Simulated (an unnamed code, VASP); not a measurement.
**Cross-check of In2Se3 (In2Se3 monolayer (from P-1)) between VASP and the unnamed code**

Wanted: the spread between two codes on one cell, functional and k mesh. Of the first pair: The structure shown is the start of the unnamed-code relaxation below; VASP solves that cell, so the two are compared at the walk's first step.

Program: the unnamed code. Level of theory: plane waves, with VASP 6.6.1 beside it; PBE. Results are calculated unless marked as measured.

## 1. Starting point

The cell holds 5 atoms: 2 In and 3 Se. Cell: a = 3.975 Å, b = 3.976 Å, c = 36.570 Å, α = 90.0°, β = 90.0°, γ = 120.0°. Vacuum lies along c. The height across the vacuum is the one that the program set for its solve, not the one typed.

## 2. The unnamed code: relaxation, PBE

The unnamed code runs on its PAW soft_1 files.

The two programs are compared at the cell with which this relaxation starts, whose forces are those of its first step.

input.yaml

```yaml
crystal:
  lattice:
    - [3.975409, 0.0, 0.0]
    - [-1.986099, 3.444031, 0.0]
    - [0.0, 0.0, 30.385111]
  atoms:
    - { symbol: In, position: [0.0, 0.0, 0.4384396] }
    - { symbol: In, position: [0.3337057, 0.6652174, 0.5615604] }
    - { symbol: Se, position: [0.6668529, 0.3326087, 0.5] }
    - { symbol: Se, position: [0.3334059, 0.6664557, 0.3949303] }
    - { symbol: Se, position: [0.0002998, 0.9987617, 0.6050697] }
  periodic: [true, true, false]
basis:
  ecutwfc: 420
  xc_grid: 2
hamiltonian:
  xc: pbe
  pseudopotentials: { kind: paw, paw: { folder: soft_1 } }
kpoints:
  mp_grid: { grid: [10, 10, 1] }
scf:
  occupations: { method: fermi_dirac, width: 0.05 }
  max_iter: 80
relax:
  f_tol: 0.005
  max_steps: 60
  cell: {}
output:
  forces: true
checkpoint:
  write: "../cell.run"
  compress: false
  write_wavefunctions: false
  write_every: 100000
```

On the command line:

```console
> dft run input.yaml --threads 32 --pin off --max-ram 84787MiB --backend cuda --events-out ev --progress --plain --runs-dir out --max-vram 78GiB
```

Output:

```text
Warning: crystal.periodic: the lattice vector that does not repeat stood 0.000° off the slab's normal, 30.385 Å along it as the deck builds it. The run solves the slab on a vector along the normal, 36 [...]
crystal.periodic: the lattice vector that does not repeat stood 0.000° off the slab's normal, 30.385 Å along it as the deck builds it. The run solves the slab on a vector along the normal, 36.570 Å lo [...]
Engine: dft, aarch64-unknown-linux-gnu
[...]
Pseudopotential: In, paw, valence charge 13, recommended cutoff 420 eV (normal), soft_1/In.paw
Pseudopotential: Se, paw, valence charge 16, recommended cutoff 420 eV (normal), soft_1/Se.paw
Functional definition: PBE
[...]
Crystal: 5 atoms, lattice volume = 500.699 Å³
Basis set: ecut = 420 eV, 9879 PW (Γ), exchange–correlation on 54×54×500 points (8 copies of the dense FFT grid, shifted against one another)
Bands: 45, of which v1, the nominal top of the filled ones, is band 37 counted from 1 (36 counted from 0)
[...]
Space group: P-1 (ITA 2), of the structure as read, at distance tolerance 7.9e-5 Å
k-points: 52 of 100
[...]
SCF 6 converged in 8 iterations: F = -27605.499006 eV  dr2 = 5.35e-12
[...]
SCF converged after 8 iterations
Free energy (F): -27605.499006 eV
[...]
Fermi energy:    -5.898365 eV
--- Per-component energies (eV) ---
[...]
--- Forces (eV/Å), atoms counted from 1 ---
[...]
--- 2D stress c σ (N/m, compression-positive) ---
[...]
P = ½ c Tr σ = 0.0001 N/m
--- Band table (eV; the first three rows and the last of 52) ---
[...]
the weakly bound empty levels are not read free of the cell's end (no_gap_told)
--- Relaxed structure (5 steps of the walk, 4 accepted, 1 SCFs on fresh bases) ---
[...]
```

Wall time 6.7 s (1 × NVIDIA GB200 (shared by up to 2 runs) with 32 threads of Arm Neoverse V2, shared host); peak memory 1.1 GiB.

## 3. VASP: single point, PBE, start cell, pair 1

The same cell, functional, mesh and smearing now go to VASP, with its own data sets.

Lines of VASP's logs that name or quote its potential files are left out.

INCAR

```
SYSTEM = In2Se3
PREC = Accurate
ENCUT = 400
EDIFF = 1E-06
NELM = 120
ISMEAR = -1
SIGMA = 0.05
LREAL = .FALSE.
ALGO = Normal
GGA = PE
NBANDS = 28
LORBIT = 11
LWAVE = .FALSE.
LCHARG = .FALSE.
ISIF = 2
LDIPOL = .TRUE.
IDIPOL = 3
DIPOL = 0.5 0.5 0.415
LVHAR = .TRUE.
LASPH = .TRUE.
GGA_COMPAT = .FALSE.
EFERMI = MIDGAP
NELMDL = -8
KPAR = 2
```

POSCAR

```
In2Se3
1.0
    3.9754090000      0.0000000000      0.0000000000
   -1.9860990000      3.4440310000      0.0000000000
    0.0000000000      0.0000000000     36.5702180000
In Se
2 3
Direct
    0.0000000000      0.0000000000      0.3642864803
    0.3337056420      0.6652172991      0.4665839017
    0.6668528935      0.3326087948      0.4154351773
    0.3334059330      0.6664556736      0.3281358892
    0.0002997090      0.9987616255      0.5027344929
```

KPOINTS

```
Automatic mesh
0
Gamma
10 10 1
0 0 0
```

PAW data sets: In_d and Se (PBE family, release 64).

On the command line:

```console
> mpirun -np 2 vasp_std
```

Output:

```text
[banner, memory and clock lines left out]
running    2 mpi-ranks, on    1 nodes
 distrk:  each k-point on    1 cores,    2 groups
 distr:  one band on    1 cores,    1 groups

 POSCAR found type information on POSCAR InSe
 POSCAR found :  2 types and       5 ions
 LDA part: xc-table for (Slater+PW92), standard interpolation
 POSCAR, INCAR and KPOINTS ok, starting setup
 FFT: planning ... GRIDC
 FFT: planning ... GRID_SOFT
 FFT: planning ... GRID
 WAVECAR not read
 entering main loop
       N       E                     dE             d eps       ncg     rms          rms(c)
DAV:   1     0.333555516490E+03    0.33356E+03   -0.15252E+04  3392   0.998E+02
DAV:   2     0.203479602486E+02   -0.31321E+03   -0.30950E+03  3880   0.274E+02
DAV:   3    -0.173389875581E+02   -0.37687E+02   -0.37370E+02  3624   0.120E+02
DAV:   4    -0.186861601683E+02   -0.13472E+01   -0.13455E+01  3664   0.281E+01
DAV:   5    -0.187280214355E+02   -0.41861E-01   -0.41856E-01  4136   0.454E+00
DAV:   6    -0.187292966022E+02   -0.12752E-02   -0.12751E-02  4568   0.683E-01
DAV:   7    -0.187293185054E+02   -0.21903E-04   -0.21903E-04  4456   0.797E-02
DAV:   8    -0.187293191164E+02   -0.61092E-06   -0.61081E-06  4060   0.136E-02    0.716E+00
DAV:   9    -0.180459237905E+02    0.68340E+00   -0.14113E+00  3932   0.218E+01    0.433E+00
DAV:  10    -0.180184934765E+02    0.27430E-01   -0.76344E-01  4476   0.676E+00    0.994E-01
DAV:  11    -0.180085944293E+02    0.98990E-02   -0.91500E-02  4480   0.357E+00    0.653E-01
DAV:  12    -0.180093232417E+02   -0.72881E-03   -0.87880E-03  3372   0.438E-01    0.187E-01
DAV:  13    -0.180092502493E+02    0.72992E-04   -0.96882E-04  4092   0.410E-01    0.666E-02
DAV:  14    -0.180092583266E+02   -0.80773E-05   -0.26183E-04  4340   0.116E-01    0.229E-02
[...]
DAV:  18    -0.180094184195E+02   -0.71738E-04   -0.72522E-06  2732   0.861E-03    0.395E-03
DAV:  19    -0.180094787064E+02   -0.60287E-04   -0.28463E-06  2632   0.882E-03    0.230E-03
DAV:  20    -0.180094954492E+02   -0.16743E-04   -0.81796E-07  2624   0.505E-03    0.141E-03
DAV:  21    -0.180095086285E+02   -0.13179E-04   -0.28715E-07  2264   0.225E-03    0.691E-04
DAV:  22    -0.180095219371E+02   -0.13309E-04   -0.23508E-07  2408   0.222E-03    0.726E-04
DAV:  23    -0.180095239887E+02   -0.20515E-05   -0.19456E-08  2044   0.865E-04    0.476E-04
DAV:  24    -0.180095289295E+02   -0.49408E-05   -0.13705E-07  2172   0.114E-03    0.467E-04
DAV:  25    -0.180095293280E+02   -0.39855E-06   -0.13367E-08  2080   0.783E-04
   1 F= -.18009529E+02 E0= -.18009307E+02  d E =-.444711E-03
```

Hardware: 2 MPI ranks of AMD EPYC 9R45 (Zen 5), shared host.

Parts of OUTCAR (step 3):

```text
ion  position               nearest neighbor table
   1  0.000  0.000  0.364-   4 2.65   4 2.65   4 2.65   3 2.96   3 2.96   3 2.96
   2  0.334  0.665  0.467-   5 2.65   5 2.65   5 2.65   3 2.96   3 2.96   3 2.96
   3  0.667  0.333  0.415-   1 2.96   2 2.96   1 2.96   2 2.96   1 2.96   2 2.96
   4  0.333  0.666  0.328-   1 2.65   1 2.65   1 2.65
   5  0.000  0.999  0.503-   2 2.65   2 2.65   2 2.65

  LATTYP: Found a simple monoclinic cell.
 ALAT       =     3.9754090000
 B/A-ratio  =     9.1991083182
 C/A-ratio  =     1.0000652366
 COS(beta)  =    -0.4995635524

 Subroutine GETGRP returns: Found  2 space group operations
 (whereof  1 operations were pure point group operations)

The static configuration has the point symmetry C_1 .
 The point group associated with its full space group is S_2 .

 Found     52 irreducible k-points:

   k-points           NKPTS =     52   k-points in BZ     NKDIM =     52   number of bands    NBANDS=     28

   dimension x,y,z NGX =    28 NGY =   28 NGZ =  240
   dimension x,y,z NGXF=    56 NGYF=   56 NGZF=  480

   ENCUT  =  400.0 eV  29.40 Ry    5.42 a.u.   6.48  6.48 59.64*2*pi/ulx,y,z

   NELECT =      44.0000    total number of electrons

 k-points in reciprocal lattice and weights: Automatic mesh
   0.00000000  0.00000000  0.00000000       0.010
   0.10000000  0.00000000  0.00000000       0.020
   0.20000000  0.00000000  0.00000000       0.020
   0.30000000  0.00000000  0.00000000       0.020
   0.40000000  0.00000000  0.00000000       0.020
   0.50000000 -0.00000000  0.00000000       0.010
   0.00000000  0.10000000  0.00000000       0.020
   0.10000000  0.10000000  0.00000000       0.020
   0.20000000  0.10000000  0.00000000       0.020
[...]
0.40000000  0.50000000  0.00000000       0.020
   0.50000000  0.50000000  0.00000000       0.010

 dipolmoment           0.000000      0.000000      0.000006 electrons x Angstroem

 average (electrostatic) potential at core
       1-104.1807       2-104.1807       3 -60.9122       4 -60.7395       5 -60.7395

 E-fermi :  -3.2931

 k-point     1 :       0.0000    0.0000    0.0000
  band No.  band energies     occupation
    ...
     18      -4.0104      2.00000
     19      -3.7813      1.99988
     20      -3.7766      1.99987
     21      -3.6681      1.99890
     22      -3.6629      1.99877
     23      -2.0600      0.00000
     24      -0.8086      0.00000
     25      -0.2882      0.00000
     26       1.6015      0.00000
     27       1.6054      0.00000
    ...

 k-point     2 :       0.1000    0.0000    0.0000
  band No.  band energies     occupation
    ...
     18      -4.2835      2.00000
     19      -4.0742      2.00000
     20      -4.0489      2.00000
     21      -3.8867      1.99999
     22      -3.5996      1.99565
     23      -1.5371      0.00000
     24      -0.5390      0.00000
     25       0.2485      0.00000
     26       1.1206      0.00000
     27       1.8262      0.00000
    ...

 k-point     3 :       0.2000    0.0000    0.0000
  band No.  band energies     occupation
    ...
     18      -4.7410      2.00000
     19      -4.6377      2.00000
     20      -4.1801      2.00000
     21      -3.9896      2.00000
     22      -3.6008      1.99576
     23      -1.2345      0.00000
     24      -0.7360      0.00000
     25       0.7978      0.00000
     26       1.8310      0.00000
     27       2.0607      0.00000
    ...

  Total        1.4661083      1.4630317      1.2562736     -0.0056717      0.0033737     -0.0029135
  in kB        4.6913758      4.6815310      4.0199291     -0.0181487      0.0107956     -0.0093229
  external PRESSURE =       4.4642786 kB  Pullay stress =       0.0000000 kB

  energy-cutoff  :      400.00
  volume of cell :      500.70
      direct lattice vectors                 reciprocal lattice vectors
     3.975409000  0.000000000  0.000000000     0.251546445  0.145061453  0.000000000
    -1.986099000  3.444031000  0.000000000     0.000000000  0.290357433  0.000000000
     0.000000000  0.000000000 36.570218000     0.000000000  0.000000000  0.027344655

 POSITION                                       TOTAL-FORCE (eV/Angst)
 -----------------------------------------------------------------------------------
      0.00000      0.00000     13.32204         0.002893     -0.003723      0.136139
      0.00543      2.29103     17.06308        -0.002893      0.003723     -0.136139
      1.99042      1.14552     15.19255         0.000000      0.000000      0.000000
      0.00178      2.29529     12.00000        -0.001223      0.001608     -0.285111
     -1.98245      3.43977     18.38511         0.001223     -0.001608      0.285111
 -----------------------------------------------------------------------------------
    total drift:                                0.000037     -0.000190      0.000324

  FREE ENERGIE OF THE ION-ELECTRON SYSTEM (eV)
  ---------------------------------------------------
  free  energy   TOTEN  =       -18.0095293280 eV

  energy  without entropy=      -18.0090846172  energy(sigma->0) =      -18.00930697

 vacuum level on the upper side and lower side of the slab         2.582         2.582

 total charge
# of ion       s       p       d       tot
------------------------------------------
    1        0.780   0.598   9.921  11.299
    2        0.780   0.598   9.921  11.299
    3        1.469   2.337   0.019   3.825
    4        1.473   2.343   0.022   3.838
    5        1.473   2.343   0.022   3.838
--------------------------------------------------
tot          5.975   8.219  19.905  34.099

[... 3 further parts left out ...]
```

## 4. Side by side

Known differences besides the potentials themselves: the unnamed code cuts the interaction across the vacuum, VASP repeats the sheet with a dipole correction (LDIPOL); the data sets hold 74 valence electrons in the unnamed code (on its PAW soft_1 files) and 44 in VASP; the cutoff is 420 eV in the unnamed code and 400 eV in VASP. Total energies have different zeros and are not compared.

Forces (eV/Å; atoms numbered as in POSCAR):

```
atom        unnamed x, y, z           VASP x, y, z
 In1   0.003, -0.004, 0.140   0.003, -0.004, 0.136
 In2  -0.003, 0.004, -0.140  -0.003, 0.004, -0.136
 Se3    0.000, 0.000, 0.000    0.000, 0.000, 0.000
 Se4  -0.001, 0.002, -0.278  -0.001, 0.002, -0.285
 Se5   0.001, -0.002, 0.278   0.001, -0.002, 0.285
```

The forces differ by 3.1 meV/Å r.m.s., which is 2.6 % of the r.m.s. force of 0.115 eV/Å (both taken over all components). Where the cell holds vacuum, a pressure given here is an average over it and none of the material.

## 5. The unnamed code: relaxation, PBE

This run makes the geometry at which the two programs are then compared.

The structure compared here is the end of the unnamed-code relaxation.

This is the run of step 2 again, met here at its other cell.

## 6. VASP: single point, PBE, relaxed cell, pair 2

The same cell, functional, mesh and smearing now go to VASP, with its own data sets.

INCAR is that of step 3.

POSCAR

```
In2Se3
1.0
    4.0091352066     -0.0005652256      0.0000000000
   -2.0034381567      3.4729397087      0.0000000000
    0.0000000000      0.0000000000     36.5702179889
In Se
2 3
Direct
    0.0000794064      0.9995842279      0.3638974987
    0.3336263136      0.6656331721      0.4669728836
    0.6668528600      0.3326087000      0.4154351911
    0.3334316333      0.6661911962      0.3271467853
    0.0002740867      0.9990262038      0.5037235970
```

KPOINTS is that of step 3.

On the command line:

```console
> mpirun -np 2 vasp_std
```

Output:

```text
[... set-up lines as in an earlier step ...]
 entering main loop
       N       E                     dE             d eps       ncg     rms          rms(c)
DAV:   1     0.327301222257E+03    0.32730E+03   -0.15193E+04  3400   0.993E+02
DAV:   2     0.202406938633E+02   -0.30706E+03   -0.30300E+03  3816   0.272E+02
DAV:   3    -0.173358258983E+02   -0.37577E+02   -0.37275E+02  3612   0.119E+02
DAV:   4    -0.187073633774E+02   -0.13715E+01   -0.13694E+01  3676   0.279E+01
[...]
DAV:  23    -0.180311143100E+02   -0.13975E-05   -0.16694E-08  2044   0.959E-04    0.358E-04
DAV:  24    -0.180311190848E+02   -0.47748E-05   -0.16842E-07  2224   0.115E-03    0.420E-04
DAV:  25    -0.180311196988E+02   -0.61397E-06   -0.13535E-08  2012   0.757E-04
   1 F= -.18031120E+02 E0= -.18030842E+02  d E =-.555567E-03
```

Parts of OUTCAR (step 6):

```text
  Total        0.0168656      0.0124711      0.0034344     -0.0023231      0.0025146     -0.0025764
  in kB        0.0530727      0.0392440      0.0108076     -0.0073103      0.0079131     -0.0081073
  external PRESSURE =       0.0343748 kB  Pullay stress =       0.0000000 kB

 POSITION                                       TOTAL-FORCE (eV/Angst)
 -----------------------------------------------------------------------------------
     -2.00229      3.47150     13.30781         0.000673     -0.000746     -0.003066
      0.00400      2.31152     17.07730        -0.000673      0.000746      0.003066
      2.00714      1.15475     15.19256         0.000000      0.000000      0.000000
      0.00210      2.31345     11.96383        -0.000062      0.000104     -0.006271
     -2.00039      3.46956     18.42128         0.000062     -0.000104      0.006271
 -----------------------------------------------------------------------------------
    total drift:                                0.000013     -0.000010      0.000104

  FREE ENERGIE OF THE ION-ELECTRON SYSTEM (eV)
  ---------------------------------------------------
  free  energy   TOTEN  =       -18.0311196988 eV

  energy  without entropy=      -18.0305641317  energy(sigma->0) =      -18.03084192

[... 1 part as in an earlier step ...]

[... 2 further parts left out ...]
[key lines of the parts left out:]
E-fermi :  -3.3625
```

## 7. Differences

What differs besides the data sets and the points named for the pairs above, as far as they apply: the data sets hold 74 valence electrons in the unnamed code (on its PAW soft_1 files) and 44 in VASP. Total energies have different zeros and are not compared.

The two programs side by side:

```
              quantity  unnamed  VASP  difference
gap on the k mesh (eV)   0.516  0.505      +0.011
```

The largest component of a force difference here is 6 meV/Å. A gap on the mesh is an upper bound, since the band edges may lie between its points. Where the cell holds vacuum, a pressure given here is an average over it and none of the material.

## 8. Outcome

```
r.m.s. force difference (single point, PBE, start cell, pair 1)           : 3.1 meV/Å
difference in gap on the k mesh (single point, PBE, relaxed cell, pair 2) : 0.011 eV
```

**Reading.** The r.m.s. force difference is 3.1 meV/Å (single point, PBE, start cell, pair 1), within the 12 meV/Å picked in this series as the mark of a large difference. The data sets hold unlike numbers of valence electrons (74 in the unnamed code and 44 in VASP), so part of the differences may come from the potentials. Such differences can come from data sets, numerical settings and the points named under the comparisons, not from the functional's error against experiment.

[Lines on the potential files, build, host, timing and source positions are cut from VASP's logs without a mark.]

[Logs are printed without paths, hosts, clocks, repeated set-up lines and the standing remarks that a program may print on its own settings, such as how far it seeks lower states.]

[Hosts, paths, dates, database ids (printed as entryN), source tags and the programs' standing remarks are cut or masked in the printed files.]

[VASP runs that did not converge can be left out without a line of their own.]
